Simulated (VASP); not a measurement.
# YTlO2 (C2/m) in VASP: single point with LDA

Aim: the single point of YTlO2 with LDA.

Program: VASP 6.6.1. These are calculated values, not measurements. Logs are shortened: lines on timing, memory, paths and dates and some standing lists are left out, and cuts for length are marked.

**1. The cell of the first run**

It takes space group C2/m (No. 12, monoclinic). The conventional cell has a = 5.925 Å, b = 3.438 Å, c = 6.593 Å, α = 90.00°, β = 107.43°, γ = 90.00°. Y (site symmetry 2/m) has 6 O at 2.26 Å within 3.0 Å. Within 3.8 Å of Tl (site symmetry 2/m) lie 6 O at 2.85 Å and 6 Tl at 3.43 to 3.44 Å and 6 Y at 3.71 to 3.72 Å. O (site symmetry m) has 3 Y at 2.26 Å and 3 Tl at 2.85 Å and 3 O at 2.95 to 2.96 Å within 3.0 Å.

**2. Single point, LDA (strain xx of +0.005, then relaxed in part)**

The input, INCAR:

```
SYSTEM = YTlO2
PREC = Accurate ; ENCUT = 520
EDIFF = 1E-7 ; ISMEAR = 0
SIGMA = 0.01 ; LREAL = .FALSE.
LASPH = .TRUE. ; NELM = 80
ALGO = Normal ; ISIF = 2
LWAVE = .FALSE. ; LCHARG = .TRUE.
LELF = .TRUE. ; LVHAR = .TRUE.
NBANDS = 26
```

The input, KPOINTS:

```
Automatic mesh
0
G
  9 9 9
  0 0 0
```

The input, POSCAR:

```
YTlO2
1.0
    1.7190963773      0.9875826807      6.2899393907
   -1.7190963773      0.9875826807      6.2899393907
    0.0000000000     -1.9751658453      6.2899393147
Y Tl O
1 1 2
Direct
    0.5000000000      0.5000000000      0.5000000000
    1.0000000000      0.0000000000      0.0000000000
    0.7755746544      0.7755746544      0.7746891722
    0.2244253456      0.2244253456      0.2253108278
```

Potentials or basis: VASP PAW LDA potentials, release 64 (Y_sv, Tl_d, O).

The run is started by

```console
cat potpaw_LDA.64/Y_sv/POTCAR potpaw_LDA.64/Tl_d/POTCAR potpaw_LDA.64/O/POTCAR > POTCAR
mpirun -np 1 vasp_std > vasp.out
```

OUTCAR:

```text
SYSTEM = YTlO2
   PREC = Accurate
   ENCUT = 520
   EDIFF = 1E-7
   ISMEAR = 0
   LREAL = .FALSE.
   LASPH = .TRUE.
   NELM = 80
   ISIF = 2

 ion  position               nearest neighbor table
   1  0.500  0.500  0.500-   4 2.26   3 2.26   4 2.26   4 2.26   3 2.26   3 2.26   2 3.71   2 3.71
                             2 3.72   2 3.72   2 3.72   2 3.72
   2  0.000  0.000  0.000-   3 2.85   4 2.85   3 2.85   3 2.85   4 2.85   4 2.85   1 3.71   1 3.71
                             1 3.72   1 3.72   1 3.72   1 3.72
   3  0.776  0.776  0.775-   1 2.26   1 2.26   1 2.26   2 2.85   2 2.85   2 2.85
   4  0.224  0.224  0.225-   1 2.26   1 2.26   1 2.26   2 2.85   2 2.85   2 2.85

  LATTYP: Found a base centered monoclinic cell.
 ALAT       =     5.9254970520
 B/A-ratio  =     0.5802370205
 C/A-ratio  =     1.1126104653
 COS(beta)  =    -0.2995957199

  Lattice vectors:

 A1 = (   1.7190963773,   2.9627485260,   0.0000000760)
 A2 = (  -1.7190963773,   2.9627485260,   0.0000000760)
 A3 = (   0.0000000000,  -1.9751658453,   6.2899393147)

Analysis of symmetry for initial positions (statically):
=====================================================================
 Subroutine PRICEL returns:
 Original cell was already a primitive cell.

 Routine SETGRP: Setting up the symmetry group for a
 base centered monoclinic supercell.

 Subroutine GETGRP returns: Found  4 space group operations
 (whereof  4 operations were pure point group operations)
 out of a pool of  4 trial point group operations.

The static configuration has the point symmetry C_2h.

Analysis of symmetry for dynamics (positions and initial velocities):
=====================================================================
 Subroutine PRICEL returns:
 Original cell was already a primitive cell.

 Routine SETGRP: Setting up the symmetry group for a
 base centered monoclinic supercell.

 Subroutine GETGRP returns: Found  4 space group operations
 (whereof  4 operations were pure point group operations)
 out of a pool of  4 trial point group operations.

The dynamic configuration has the point symmetry C_2h.

 Subroutine INISYM returns: Found  4 space group operations
 (whereof  4 operations are pure point group operations),
 and found     1 'primitive' translations

----------------------------------------------------------------------------------------

                                     Primitive cell

  volume of cell :      64.0725

  direct lattice vectors                    reciprocal lattice vectors
[... 93 lines left out ...]
   EDIFFG = 0.1E-05   stopping-criterion for IOM
   NSW    =      0    number of steps for IOM
   IBRION =     -1    ionic relax: 0-MD 1-quasi-New 2-CG
   NFREE  =      0    steps in history (QN), initial steepest desc. (CG)
   ISIF   =      2    stress and relaxation
   ISYM   =      2    0-nonsym 1-usesym 2-fastsym
   POTIM  = 0.5000    time-step for ionic-motion
   TEBEG  =    0.0;   TEEND  =   0.0 temperature during run
   PSTRESS=    0.0 pullay stress
   NELECT =      36.0000    total number of electrons
   NUPDOWN=      -1.0000    fix difference up-down
   EMIN   =  10.00;   EMAX   =-10.00  energy-range for DOS
   EFERMI =   0.00;   METHOD = LEGACY
   ISMEAR =     0;   SIGMA  =   0.01  broadening in eV -4-tet -1-fermi 0-gaus
   EFERMI_NEDOS =   21; number of points for ismear=-14 and -15
   IALGO  =     38    algorithm
   IMIX   =      4    mixing-type and parameters
     AMIX     =   0.40;   BMIX     =  1.00
     AMIX_MAG =   1.60;   BMIX_MAG =  1.00
  volume/ion in A,a.u.               =      16.02       108.10
  Fermi-wavevector in a.u.,A,eV,Ry     =   1.350885  2.552803 24.829154  1.824891
  Thomas-Fermi vector in A             =   2.478353
   LORBIT       =      0    0 simple, 1 ext, 2 COOP (PROOUT), +10 PAW based schemes
   GGA     = CA    functional components
   LHFCALC =     F    Hartree Fock is set to
   AEXX    =    0.0000 exact exchange contribution
   IVDW    =     0    specifies the selected vdW correction
   LEPSILON=     F    determine dielectric tensor
   LRPA    =     F    only Hartree local field effects (RPA)
 non-spin polarized calculation
 Gauss-broadening in eV      SIGMA  =   0.01
  energy-cutoff  :      520.00
  volume of cell :       64.07
 maximum number of plane-waves:      1743
 NGX is ok and might be reduce to    50
   NGX = 25   NGY = 25   NGZ = 25

 number of electron      36.0000002 magnetization

 Free energy of the ion-electron system (eV)
  ---------------------------------------------------
  ext. energy  EPLUGINS =         0.00000000
  ---------------------------------------------------
  free energy    TOTEN  =       -31.05640816 eV

  energy without entropy =      -31.05640816  energy(sigma->0) =      -31.05640816

 E-fermi :   4.0652     XC(G=0): -11.2172

 val. band max:        3.9141568818   @ k =   0.4444   0.4444   0.4444
 cond. band min:       5.6270482528   @ k =  -0.4444   0.0000   0.4444
 fundamental gap:      1.7128913710
 Fermi energy:         4.0652183369

 k-point     1 :       0.0000    0.0000    0.0000
  band No.  band energies     occupation
      1     -35.8843      2.00000
      2     -16.7242      2.00000
      3     -15.7355      2.00000
      4     -15.7327      2.00000
      5     -12.4665      2.00000
      6     -10.9891      2.00000
[... 685 lines left out ...]
     25      13.1924      0.00000
     26      14.1256      0.00000

 [... further k-points ...]

------------------------ aborting loop because EDIFF is reached ----------------------------------------

  FORCE on cell =-STRESS in cart. coord.  units (eV):
  Direction    XX          YY          ZZ          XY          YZ          ZX
  --------------------------------------------------------------------------------------
  -------------------------------------------------------------------------------------
  Total       -0.3402874     -0.0649172     -0.0538156      0.0000000     -0.0082947      0.0000000
  in kB       -8.5091258     -1.6233001     -1.3456983      0.0000000     -0.2074145      0.0000000
  external PRESSURE =      -3.8260414 kB  Pullay stress =       0.0000000 kB

 VOLUME and BASIS-vectors are now :
 -----------------------------------------------------------------------------
  energy-cutoff  :      520.00
  volume of cell :       64.07
      direct lattice vectors                 reciprocal lattice vectors
     1.719096377  0.987582681  6.289939391     0.290850476  0.168762212  0.052994686
    -1.719096377  0.987582681  6.289939391    -0.290850476  0.168762212  0.052994686
     0.000000000 -1.975165845  6.289939315     0.000000000 -0.337524429  0.052994673

 POSITION                                       TOTAL-FORCE (eV/Angst)
 -----------------------------------------------------------------------------------
      0.00000     -0.00000      9.43491         0.000000     -0.000000      0.000000
      0.00000      0.00000      0.00000        -0.000000     -0.000000      0.000000
      0.00000      0.00175     14.62938         0.000000     -0.000021     -0.012797
      0.00000     -0.00175      4.24044         0.000000      0.000021      0.012797
 -----------------------------------------------------------------------------------
    total drift:                                0.000000      0.000000      0.000000

  FREE ENERGIE OF THE ION-ELECTRON SYSTEM (eV)
  ---------------------------------------------------
  free  energy   TOTEN  =       -31.0564081643 eV

  energy  without entropy=      -31.0564081643  energy(sigma->0) =      -31.05640816
```

It took 33 min on 1 thread of Intel Xeon Platinum 8175M at 2.50GHz (Skylake/Cascade Lake), shared host; peak memory 0.57 GiB.

What came out:

```
Free energy            : -31.0564 eV
Pressure               : -0.4 GPa
Largest force          : 0.013 eV/Å
Band gap on the k mesh : 1.71 eV (least direct gap 1.89 eV)
```

Forces in eV/Å, atoms in the order of the input:
```
Y    0.000  0.000  0.000
Tl   0.000  0.000  0.000
O    0.000  0.000 -0.013
O    0.000  0.000  0.013
```

Stress tensor (GPa, compression positive):
```
-0.85  0.00  0.00
 0.00 -0.16 -0.02
 0.00 -0.02 -0.13
```

Caveat: the cell differs from its parent crystal (strain xx of +0.005, then relaxed in part); spin-orbit coupling is left out, which moves the levels of the heavy elements.
